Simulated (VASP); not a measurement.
# A VASP study of Cr2SbP (r2SCAN + D3(BJ) + U): structure first, properties next, part 2 of 6

Wanted: the relaxed cell of Cr2SbP and its properties. The cell is invented: it takes the structure of a Materials Project entry for Cr2SbAs (space group 187 there), with some of its atoms replaced by other elements, volume scaled by an estimate. It may not be a known or stable phase.

VASP 6.6.1, plane waves and PAW; the level of theory is named at each step.

Still holding for the runs below: The magnetic state follows from one typed start and may not be the lowest. The k-mesh is coarse for a metal. A U on the itinerant d states of such a compound is hard to justify; it moves the bands at the Fermi level and favours large moments.

So far: Set-up; Rough relaxation of the start cell.

## 2. Rough relaxation of the start cell (continued)

Level of this step: r2SCAN with D3(BJ), DFT+U (Cr d 6.2 eV), spin-polarised from a ferromagnetic start; plane waves and PAW (Sb, Cr_pv, P); invented cell (VASP).

Step by step:

| step | energy less that of the first step (eV) | largest force (eV/Å) | pressure (GPa) | volume (Å³) |
| --- | --- | --- | --- | --- |
| 1 | 0.0000 | 0.6976 | 8.45 | 72.87 |
| 2 | -0.5022 | 0.3563 | -4.10 | 83.40 |
| 3 | -0.5137 | 0.3869 | -3.43 | 82.53 |
| 4 | -0.5219 | 0.4281 | -2.35 | 81.29 |
| 5 | -0.6369 | 0.3101 | -1.78 | 80.25 |
| 6 | -0.7193 | 0.2003 | -0.41 | 78.67 |
| 7 | -0.7330 | 0.1879 | 0.45 | 77.95 |
| 8 | -0.7456 | 0.1698 | 5.14 | 76.41 |
| 9 | -0.7478 | 0.0324 | 0.74 | 77.73 |
| 10 | -0.7525 | 0.0137 | 1.56 | 76.97 |
| 11 | -0.7526 | 0.0186 | 1.31 | 77.17 |
| 12 | -0.7562 | 0.0003 | 1.07 | 77.42 |
| 13 | -0.7591 | 0.0264 | 0.70 | 77.74 |
| 14 | -0.7587 | 0.0707 | -0.05 | 78.38 |
| 15 | -0.7599 | 0.0470 | 0.34 | 78.02 |
| 16 | -0.7602 | 0.0431 | 0.22 | 78.16 |
| 17 | -0.7601 | 0.0324 | -0.12 | 78.55 |

| cell as run | before | after | change |
| --- | --- | --- | --- |
| a (Å) | 3.794 | 3.591 | -5.4 % |
| b (Å) | 3.794 | 3.591 | -5.4 % |
| c (Å) | 5.844 | 7.035 | +20.4 % |
| volume (Å³/atom) | 18.22 | 19.64 | +7.8 % |

The atoms that moved most (Å, as changes of fractional coordinates times the final cell):

| atom | dx | dy | dz | length |
| --- | --- | --- | --- | --- |
| Cr2 | 0.000 | 0.000 | -0.157 | 0.157 |
| Cr3 | 0.000 | 0.000 | 0.157 | 0.157 |

The relaxed structure:

```xyz
4
Lattice="3.5905 0.0000 0.0000 -1.7953 3.1095 0.0000 0.0000 0.0000 7.0354" Properties=species:S:1:pos:R:3 pbc="T T T"
Sb    0.0000    0.0000    0.0000
Cr    1.7953    1.0365    5.0060
Cr    1.7953    1.0365    2.0294
P     0.0000    2.0730    3.5177
```

Numbers from this step:

```yaml
electrons: 34
bands: 29
irreducible_k_points: 10
symmetry_operations: 12
free_energy_toten: -60.3576 eV
energy_at_zero_smearing: -60.3517 eV
fermi_energy: 7.275 eV
pressure: -0.1186 GPa
moment_of_the_cell_from_the_last_line_of_the_log: 7.119 μB
metallic: yes
scf_cycles_over_all_ionic_steps: 183
```

Spin moment in the PAW sphere by atom:

| atom | spin moment in the PAW sphere (μB) |
| --- | --- |
| Sb1 | -0.23 |
| Cr2 | 3.94 |
| Cr3 | 3.94 |
| P4 | -0.47 |

It ends with a largest force of 0.032 eV/Å and a pressure of -0.12 GPa.

## 3. Full relaxation (r2SCAN + D3(BJ) + U)

Properties are meant for the cell that this level of theory prefers, so cell and atoms are relaxed first (ISIF = 3) until forces and stress are small; EDIFFG sets the threshold.

Contents of INCAR:

```
SYSTEM = Cr2SbP
PREC = Accurate
ENCUT = 400
EDIFF = 1E-06
NELM = 100
ISMEAR = -1
SIGMA = 0.05
LREAL = .FALSE.
ALGO = Normal
METAGGA = R2SCAN
IVDW = 12
VDW_S6 = 1
VDW_S8 = 0.78981345
VDW_A1 = 0.49484001
VDW_A2 = 5.73083694
LASPH = .TRUE.
NBANDS = 29
ISPIN = 2
MAGMOM = 0 3 3 0
LDAU = .TRUE.
LDAUTYPE = 2
LDAUL = -1 2 -1
LDAUU = 0 6.2 0
LDAUJ = 0 0 0
LDAUPRINT = 1
LMAXMIX = 4
LORBIT = 11
LWAVE = .FALSE.
LCHARG = .FALSE.
KPAR = 2
IBRION = 2
NSW = 60
ISIF = 3
EDIFFG = -0.01
```

Contents of POSCAR:

```
Cr2SbP
1.0
    3.5905188203     -0.0000000360      0.0000000000
   -1.7952589682      3.1094800316      0.0000000000
    0.0000000000      0.0000000000      7.0353571317
Sb Cr P
1 2 1
Direct
    0.0000000000      0.0000000000      0.0000000000
    0.6666666700      0.3333333300      0.7115475594
    0.6666666700      0.3333333300      0.2884524406
    0.3333333300      0.6666666700      0.5000000000
```

Contents of KPOINTS:

```
Automatic mesh
0
Gamma
7 7 3
0 0 0
```

Potentials, in the order of the species: Sb, Cr_pv and P (PBE family, release 64).

On the command line:

```
$ mpirun -np 2 vasp_std
```

The program printed:

```text
[banner, memory and clock lines left out]
running    2 mpi-ranks, on    1 nodes
 distrk:  each k-point on    1 cores,    2 groups
 distr:  one band on    1 cores,    1 groups

 POSCAR found type information on POSCAR SbCrP
 POSCAR found :  3 types and       4 ions
 [... a notice as in an earlier step ...]

 LDA part: xc-table for (None), standard interpolation
 POSCAR, INCAR and KPOINTS ok, starting setup
 FFT: planning ... GRIDC
 FFT: planning ... GRID_SOFT
 FFT: planning ... GRID
 WAVECAR not read
 entering main loop
       N       E                     dE             d eps       ncg     rms          rms(c)
DAV:   1     0.249469416510E+03    0.24947E+03   -0.15799E+04  2024   0.956E+02
DAV:   2    -0.475516723653E+02   -0.29702E+03   -0.28476E+03  1941   0.317E+02
DAV:   3    -0.616392701119E+02   -0.14088E+02   -0.13841E+02  2221   0.766E+01
DAV:   4    -0.618988036712E+02   -0.25953E+00   -0.25706E+00  2167   0.102E+01
DAV:   5    -0.619101064593E+02   -0.11303E-01   -0.11250E-01  2865   0.200E+00    0.151E+01
DAV:   6    -0.604251951975E+02    0.14849E+01   -0.41397E+01  2133   0.525E+01    0.238E+01
DAV:   7    -0.598041471482E+02    0.62105E+00   -0.63726E+00  2207   0.200E+01    0.999E+00
DAV:   8    -0.593412308371E+02    0.46292E+00   -0.19115E+00  2413   0.117E+01    0.460E+00
DAV:   9    -0.593529572674E+02   -0.11726E-01   -0.11279E+00  2375   0.762E+00    0.170E+00
DAV:  10    -0.593844908197E+02   -0.31534E-01   -0.13173E-01  2136   0.261E+00    0.108E+00
DAV:  11    -0.593853469622E+02   -0.85614E-03   -0.21668E-02  2474   0.109E+00    0.612E-01
DAV:  12    -0.593879487687E+02   -0.26018E-02   -0.10049E-02  2457   0.695E-01    0.259E-01
DAV:  13    -0.593895366707E+02   -0.15879E-02   -0.50618E-03  2394   0.437E-01    0.111E-01
DAV:  14    -0.593899650468E+02   -0.42838E-03   -0.70355E-04  2370   0.158E-01    0.799E-02
DAV:  15    -0.593900457443E+02   -0.80697E-04   -0.12736E-04  2457   0.104E-01    0.458E-02
DAV:  16    -0.593900614965E+02   -0.15752E-04   -0.95126E-05  2348   0.685E-02    0.335E-02
DAV:  17    -0.593900681084E+02   -0.66119E-05   -0.42957E-05  2235   0.380E-02    0.746E-03
DAV:  18    -0.593900646955E+02    0.34129E-05   -0.26250E-06  1615   0.849E-03    0.485E-03
DAV:  19    -0.593900655551E+02   -0.85964E-06   -0.24472E-07  1184   0.333E-03
   1 F= -.60384246E+02 E0= -.60379744E+02  d E =-.603842E+02  mag=     7.3037
 curvature:   0.00 expect dE= 0.000E+00 dE for cont linesearch  0.000E+00
 trial: gam= 0.00000 g(F)=  0.365E-02 g(S)=  0.135E-03 ort = 0.000E+00 (trialstep = 0.100E+01)
 search vector abs. value=  0.378E-02
 bond charge predicted
       N       E                     dE             d eps       ncg     rms          rms(c)
DAV:   1    -0.593778583974E+02    0.12206E-01   -0.10138E+00  2577   0.205E+01    0.634E-01
DAV:   2    -0.593938425483E+02   -0.15984E-01   -0.11387E-01  1882   0.258E+00    0.291E-01
DAV:   3    -0.593942769113E+02   -0.43436E-03   -0.30102E-03  2306   0.492E-01    0.115E-01
DAV:   4    -0.593943079287E+02   -0.31017E-04   -0.21247E-04  2331   0.117E-01    0.567E-02
DAV:   5    -0.593943399812E+02   -0.32052E-04   -0.11698E-04  2435   0.739E-02    0.394E-02
DAV:   6    -0.593943682080E+02   -0.28227E-04   -0.26449E-05  2331   0.442E-02    0.292E-02
DAV:   7    -0.593943265901E+02    0.41618E-04   -0.88214E-06  2371   0.220E-02    0.180E-02
DAV:   8    -0.593943442847E+02   -0.17695E-04   -0.20822E-06  1778   0.102E-02    0.648E-03
DAV:   9    -0.593943539844E+02   -0.96998E-05   -0.70357E-07  1200   0.612E-03    0.231E-03
DAV:  10    -0.593943509389E+02    0.30455E-05   -0.16550E-07  1168   0.294E-03    0.121E-03
DAV:  11    -0.593943514468E+02   -0.50784E-06   -0.50431E-08  1143   0.156E-03
   2 F= -.60387216E+02 E0= -.60382604E+02  d E =-.296914E-02  mag=     7.3048
[...]
3 F= -.60388810E+02 E0= -.60383883E+02  d E =-.456324E-02  mag=     7.3056
[...]
4 F= -.60389221E+02 E0= -.60384038E+02  d E =-.411725E-03  mag=     7.3058
[...]
5 F= -.60389243E+02 E0= -.60383931E+02  d E =-.433423E-03  mag=     7.3059
 curvature:  -1.41 expect dE=-0.806E-03 dE for cont linesearch -0.145E-05
 trial: gam= 0.81126 g(F)=  0.147E-06 g(S)=  0.570E-03 ort = 0.278E-04 (trialstep = 0.103E+01)
 search vector abs. value=  0.111E-02
 bond charge predicted
       N       E                     dE             d eps       ncg     rms          rms(c)
DAV:   1    -0.594052077102E+02   -0.29208E-02   -0.17021E-01  2049   0.365E+00    0.794E-01
DAV:   2    -0.593978821070E+02    0.73256E-02   -0.25249E-02  2347   0.167E+00    0.555E-01
DAV:   3    -0.594004840774E+02   -0.26020E-02   -0.28594E-03  2323   0.377E-01    0.216E-01
DAV:   4    -0.593998431019E+02    0.64098E-03   -0.13692E-03  2315   0.347E-01    0.112E-01
DAV:   5    -0.593997094356E+02    0.13367E-03   -0.29571E-04  2207   0.103E-01    0.925E-02
DAV:   6    -0.593997409363E+02   -0.31501E-04   -0.12972E-04  2269   0.970E-02    0.723E-02
DAV:   7    -0.593997704096E+02   -0.29473E-04   -0.29818E-05  2288   0.516E-02    0.279E-02
DAV:   8    -0.593997382734E+02    0.32136E-04   -0.22558E-05  2402   0.355E-02    0.551E-03
DAV:   9    -0.593997306661E+02    0.76073E-05   -0.21585E-06  1657   0.974E-03    0.311E-03
DAV:  10    -0.593997316909E+02   -0.10248E-05   -0.21465E-07  1177   0.412E-03    0.197E-03
DAV:  11    -0.593997326326E+02   -0.94168E-06   -0.12759E-07  1148   0.237E-03
   6 F= -.60389657E+02 E0= -.60384325E+02  d E =-.413862E-03  mag=     7.3060
 trial-energy change:   -0.000414  1 .order   -0.000359   -0.000608   -0.000110
 step:   1.1567(harm=  1.2535)  dis= 0.00077  next Energy=   -60.389664 (dE=-0.421E-03)
 reached required accuracy - stopping structural energy minimisation
```

Run time: 3.5 min. Hardware: 2 MPI ranks of Intel Xeon 6975P-C (Granite Rapids), shared host; peak memory 0.45 GiB.

OUTCAR, selected parts (step 3):

```text
  LATTYP: Found a hexagonal cell.
 ALAT       =     3.5905188203
 C/A-ratio  =     1.9594263347

The static configuration has the point symmetry D_3h.

 Found     16 irreducible k-points:

   k-points           NKPTS =     16   k-points in BZ     NKDIM =     16   number of bands    NBANDS=     29

   dimension x,y,z NGX =    24 NGY =   24 NGZ =   48
   dimension x,y,z NGXF=    48 NGYF=   48 NGZF=   96

   ENCUT  =  400.0 eV  29.40 Ry    5.42 a.u.   5.86  5.86 11.47*2*pi/ulx,y,z

   NELECT =      34.0000    total number of electrons

 Edisp (eV)   -0.98696

atom =   2  type =  2  l = 2

 onsite density matrix

spin component  1

  0.8504 -0.0000 -0.0000  0.0930  0.0000
 -0.0000  0.7375 -0.0000  0.0000  0.0930
 -0.0000 -0.0000  0.9132 -0.0000 -0.0000
  0.0930  0.0000 -0.0000  0.7375  0.0000
  0.0000  0.0930 -0.0000  0.0000  0.8504

spin component  2

  0.0257  0.0000 -0.0000 -0.0220  0.0000
  0.0000  0.0456  0.0000  0.0000 -0.0220
 -0.0000  0.0000  0.0151  0.0000 -0.0000
 -0.0220  0.0000  0.0000  0.0456 -0.0000
  0.0000 -0.0220 -0.0000 -0.0000  0.0257

 occupancies and eigenvectors

  o =  0.0115  v =  0.0000  0.0000  0.0000  0.0000  0.0000 -0.2842  0.5102  0.0000 -0.1834  0.7907      0.0000  0.0000  0.0000  0.0000  0.0000  0.0000  0.0000  0.0000  0.0000  0.0000
  o =  0.0115  v =  0.0000  0.0000  0.0000  0.0000  0.0000 -0.7907 -0.1834 -0.0000 -0.5102 -0.2842      0.0000  0.0000  0.0000  0.0000  0.0000  0.0000  0.0000  0.0000  0.0000  0.0000
  o =  0.0151  v =  0.0000  0.0000  0.0000  0.0000  0.0000  0.0000  0.0000 -1.0000  0.0000  0.0000      0.0000  0.0000  0.0000  0.0000  0.0000  0.0000  0.0000  0.0000  0.0000  0.0000
  o =  0.0598  v =  0.0000  0.0000  0.0000  0.0000  0.0000  0.1834  0.7907  0.0000 -0.2842 -0.5102      0.0000  0.0000  0.0000  0.0000  0.0000  0.0000  0.0000  0.0000  0.0000  0.0000
  o =  0.0598  v =  0.0000  0.0000  0.0000  0.0000  0.0000 -0.5102  0.2842  0.0000  0.7907 -0.1834      0.0000  0.0000  0.0000  0.0000  0.0000  0.0000  0.0000  0.0000  0.0000  0.0000
  o =  0.6852  v = -0.1659 -0.8201  0.0000  0.2948  0.4615  0.0000  0.0000  0.0000  0.0000  0.0000      0.0000  0.0000  0.0000  0.0000  0.0000  0.0000  0.0000  0.0000  0.0000  0.0000
  o =  0.6852  v = -0.4615  0.2948 -0.0000  0.8201 -0.1659  0.0000  0.0000  0.0000  0.0000  0.0000      0.0000  0.0000  0.0000  0.0000  0.0000  0.0000  0.0000  0.0000  0.0000  0.0000
  o =  0.9027  v =  0.2948 -0.4615 -0.0000  0.1659 -0.8201  0.0000  0.0000  0.0000  0.0000  0.0000      0.0000  0.0000  0.0000  0.0000  0.0000  0.0000  0.0000  0.0000  0.0000  0.0000
  o =  0.9027  v =  0.8201  0.1659  0.0000  0.4615  0.2948  0.0000  0.0000  0.0000  0.0000  0.0000      0.0000  0.0000  0.0000  0.0000  0.0000  0.0000  0.0000  0.0000  0.0000  0.0000
  o =  0.9132  v =  0.0000  0.0000 -1.0000  0.0000  0.0000  0.0000  0.0000  0.0000  0.0000  0.0000      0.0000  0.0000  0.0000  0.0000  0.0000  0.0000  0.0000  0.0000  0.0000  0.0000

atom =   3  type =  2  l = 2

 onsite density matrix

spin component  1

  0.8504  0.0000 -0.0000 -0.0930  0.0000
  0.0000  0.7375  0.0000  0.0000 -0.0930
 -0.0000  0.0000  0.9132  0.0000 -0.0000
 -0.0930  0.0000  0.0000  0.7375 -0.0000
  0.0000 -0.0930 -0.0000 -0.0000  0.8504

spin component  2

  0.0257 -0.0000 -0.0000  0.0220  0.0000
 -0.0000  0.0456 -0.0000  0.0000  0.0220
 -0.0000 -0.0000  0.0151 -0.0000 -0.0000
  0.0220  0.0000 -0.0000  0.0456  0.0000
  0.0000  0.0220 -0.0000  0.0000  0.0257

 occupancies and eigenvectors

  o =  0.0115  v =  0.0000  0.0000  0.0000  0.0000  0.0000 -0.2842 -0.5102  0.0000  0.1834  0.7907      0.0000  0.0000  0.0000  0.0000  0.0000  0.0000  0.0000  0.0000  0.0000  0.0000
  o =  0.0115  v =  0.0000  0.0000  0.0000  0.0000  0.0000 -0.7907  0.1834 -0.0000  0.5102 -0.2842      0.0000  0.0000  0.0000  0.0000  0.0000  0.0000  0.0000  0.0000  0.0000  0.0000
  o =  0.0151  v =  0.0000  0.0000  0.0000  0.0000  0.0000  0.0000 -0.0000 -1.0000 -0.0000  0.0000      0.0000  0.0000  0.0000  0.0000  0.0000  0.0000  0.0000  0.0000  0.0000  0.0000
  o =  0.0598  v =  0.0000  0.0000  0.0000  0.0000  0.0000  0.1834 -0.7907  0.0000  0.2842 -0.5102      0.0000  0.0000  0.0000  0.0000  0.0000  0.0000  0.0000  0.0000  0.0000  0.0000
  o =  0.0598  v =  0.0000  0.0000  0.0000  0.0000  0.0000 -0.5102 -0.2842  0.0000 -0.7907 -0.1834      0.0000  0.0000  0.0000  0.0000  0.0000  0.0000  0.0000  0.0000  0.0000  0.0000
  o =  0.6852  v = -0.1659  0.8201  0.0000 -0.2948  0.4615  0.0000  0.0000  0.0000  0.0000  0.0000      0.0000  0.0000  0.0000  0.0000  0.0000  0.0000  0.0000  0.0000  0.0000  0.0000
  o =  0.6852  v = -0.4615 -0.2948 -0.0000 -0.8201 -0.1659  0.0000  0.0000  0.0000  0.0000  0.0000      0.0000  0.0000  0.0000  0.0000  0.0000  0.0000  0.0000  0.0000  0.0000  0.0000
  o =  0.9027  v =  0.2948  0.4615 -0.0000 -0.1659 -0.8201  0.0000  0.0000  0.0000  0.0000  0.0000      0.0000  0.0000  0.0000  0.0000  0.0000  0.0000  0.0000  0.0000  0.0000  0.0000
  o =  0.9027  v =  0.8201 -0.1659  0.0000 -0.4615  0.2948  0.0000  0.0000  0.0000  0.0000  0.0000      0.0000  0.0000  0.0000  0.0000  0.0000  0.0000  0.0000  0.0000  0.0000  0.0000
  o =  0.9132  v =  0.0000 -0.0000 -1.0000 -0.0000  0.0000  0.0000  0.0000  0.0000  0.0000  0.0000      0.0000  0.0000  0.0000  0.0000  0.0000  0.0000  0.0000  0.0000  0.0000  0.0000

 E-fermi :   7.2210

 spin component 1
 k-point     1 :       0.0000    0.0000    0.0000
  band No.  band energies     occupation
    ...
     15       3.9472      1.00000
     16       4.2505      1.00000
     17       4.2505      1.00000
     18       5.4701      1.00000
     19       5.4701      1.00000
     20       7.3034      0.16140
     21       9.6131      0.00000
     22       9.6131      0.00000
     23      10.1380      0.00000
     24      10.1585      0.00000
    ...

 k-point     2 :       0.1429    0.0000    0.0000
  band No.  band energies     occupation
    ...
     15       3.9654      1.00000
     16       4.1574      1.00000
     17       4.1637      1.00000
     18       5.1380      1.00000
     19       5.4715      1.00000
     20       7.9032      0.00000
     21       8.0148      0.00000
     22       9.1156      0.00000
     23       9.6632      0.00000
     24      10.1531      0.00000
    ...

 k-point     3 :       0.2857    0.0000    0.0000
  band No.  band energies     occupation
    ...
     16       4.0044      1.00000
     17       4.1369      1.00000
     18       4.7639      1.00000
     19       5.4937      1.00000
     20       5.7630      1.00000
     21       7.9420      0.00000
     22       8.0648      0.00000
     23       8.8016      0.00000
     24      10.1514      0.00000
     25      10.1535      0.00000
    ...

 k-point     4 :       0.4286    0.0000    0.0000
  band No.  band energies     occupation
    ...
     17       4.4040      1.00000
     18       4.6805      1.00000
     19       4.9373      1.00000
     20       5.5399      1.00000
     21       7.0430      0.97233
     22       7.2560      0.33187
     23       8.1524      0.00000
     24      10.1532      0.00000
     25      10.1595      0.00000
     26      10.4695      0.00000
    ...

 Edisp (eV)   -0.98992

  Total      -0.01915    -0.01915     0.01166    -0.00000     0.00000     0.00000
  in kB      -0.38897    -0.38897     0.23686    -0.00000     0.00000     0.00000
  external pressure =       -0.18 kB  Pullay stress =        0.00 kB

  energy-cutoff  :      400.00
  volume of cell :       78.88
      direct lattice vectors                 reciprocal lattice vectors
     3.577321535 -0.000000038 -0.000000000     0.279538754  0.161391760 -0.000000000
    -1.788660329  3.098050853  0.000000000     0.000000003  0.322783600 -0.000000000
     0.000000000 -0.000000000  7.117328369     0.000000000 -0.000000000  0.140502159

 POSITION                                       TOTAL-FORCE (eV/Angst)
 -----------------------------------------------------------------------------------
      0.00000     -0.00000      7.11733         0.000000     -0.000000      0.000000
      1.78866      1.03268      5.03796        -0.000000     -0.000000     -0.000378
      1.78866      1.03268      2.07937         0.000000     -0.000000      0.000378
      0.00000      2.06537      3.55866         0.000000      0.000000      0.000000
 -----------------------------------------------------------------------------------
    total drift:                               -0.000033      0.000022      0.000000

  FREE ENERGIE OF THE ION-ELECTRON SYSTEM (eV)
  ---------------------------------------------------
  free  energy   TOTEN  =       -60.3896569520 eV

  energy  without entropy=      -60.3789937591  energy(sigma->0) =      -60.38432536

 total charge
# of ion       s       p       d       tot
------------------------------------------
    1        1.158   1.263   0.028   2.450
    2        0.285   6.174   4.224  10.682
    3        0.285   6.174   4.224  10.682
    4        1.023   1.535   0.000   2.558
--------------------------------------------------
tot          2.750  15.146   8.476  26.373

 magnetization (x)
# of ion       s       p       d       tot
------------------------------------------
    1       -0.008  -0.172   0.005  -0.176
    2        0.044   0.021   3.916   3.981
    3        0.044   0.021   3.916   3.981
    4       -0.049  -0.429   0.000  -0.478
--------------------------------------------------
tot          0.031  -0.559   7.837   7.309

[... 2 parts as in an earlier step ...]

[... 11 further parts left out ...]
```

CONTCAR:

```
Cr2SbP
   1.00000000000000
     3.5773215348428615   -0.0000000376073270   -0.0000000000000000
    -1.7886603286024383    3.0980508534152298    0.0000000000000000
     0.0000000000000000   -0.0000000000000000    7.1173283687247375
  Sb              Cr              P
     1     2     1
Direct
     0.0000000000000000    0.0000000000000000    1.0000000000000000
     0.6666666699999979    0.3333333300000021    0.7078437096408593
     0.6666666699999979    0.3333333300000021    0.2921562903591409
     0.3333333300000021    0.6666666699999979    0.5000000000000000
```

The steps of the relaxation:

| step | energy less that of the first step (eV) | largest force (eV/Å) | pressure (GPa) | volume (Å³) |
| --- | --- | --- | --- | --- |
| 1 | 0.0000 | 0.1945 | 0.07 | 78.55 |
| 2 | -0.0030 | 0.1102 | 0.08 | 78.65 |
| 3 | -0.0046 | 0.0183 | 0.08 | 78.80 |
| 4 | -0.0050 | 0.0092 | -0.10 | 78.97 |
| 5 | -0.0050 | 0.0012 | -0.24 | 79.11 |
| 6 | -0.0054 | 0.0004 | -0.02 | 78.88 |

| conventional cell, symmetrised | before | after | change |
| --- | --- | --- | --- |
| a (Å) | 3.591 | 3.577 | -0.4 % |
| b (Å) | 3.591 | 3.577 | -0.4 % |
| c (Å) | 7.035 | 7.117 | +1.2 % |
| volume (Å³/atom) | 19.64 | 19.72 | +0.4 % |

The atoms that moved most (Å, as changes of fractional coordinates times the final cell):

| atom | dx | dy | dz | length |
| --- | --- | --- | --- | --- |
| Cr2 | 0.000 | 0.000 | -0.026 | 0.026 |
| Cr3 | 0.000 | 0.000 | 0.026 | 0.026 |

The relaxed structure:

```xyz
4
Lattice="3.5773 0.0000 0.0000 -1.7887 3.0981 0.0000 0.0000 0.0000 7.1173" Properties=species:S:1:pos:R:3 pbc="T T T"
Sb    0.0000    0.0000    0.0000
Cr    1.7887    1.0327    5.0380
Cr    1.7887    1.0327    2.0794
P     0.0000    2.0654    3.5587
```

This step gave:

```
irreducible k-points                              : 16
free energy (TOTEN)                               : -60.3897 eV
energy at zero smearing                           : -60.3843 eV
Fermi energy                                      : 7.221 eV
pressure                                          : -0.01804 GPa
moment of the cell, from the last line of the log : 7.306 μB
SCF cycles over all ionic steps                   : 73
```

Spin moment in the PAW sphere by atom:

| atom | spin moment in the PAW sphere (μB) |
| --- | --- |
| Sb1 | -0.18 |
| Cr2 | 3.98 |
| Cr3 | 3.98 |
| P4 | -0.48 |

It ends with forces under 0.001 eV/Å and a pressure of -0.02 GPa.

(Part 2 of 6 ends here.)

[Lines on the potential files, build, host, timing and source positions are cut from VASP's logs without a mark.]

[Logs are printed without paths, hosts, clocks, repeated set-up lines and the standing remarks that a program may print on its own settings, such as how far it seeks lower states.]

[Hosts, paths, dates, database ids (printed as entryN), source tags and the programs' standing remarks are cut or masked in the printed files.]

[A measured line is paired with the nearest computed mode of its activity, which favours agreement.]

[In band tables of VASP the shares of atoms and orbitals are scaled to a sum of 1 inside the atoms' spheres.]
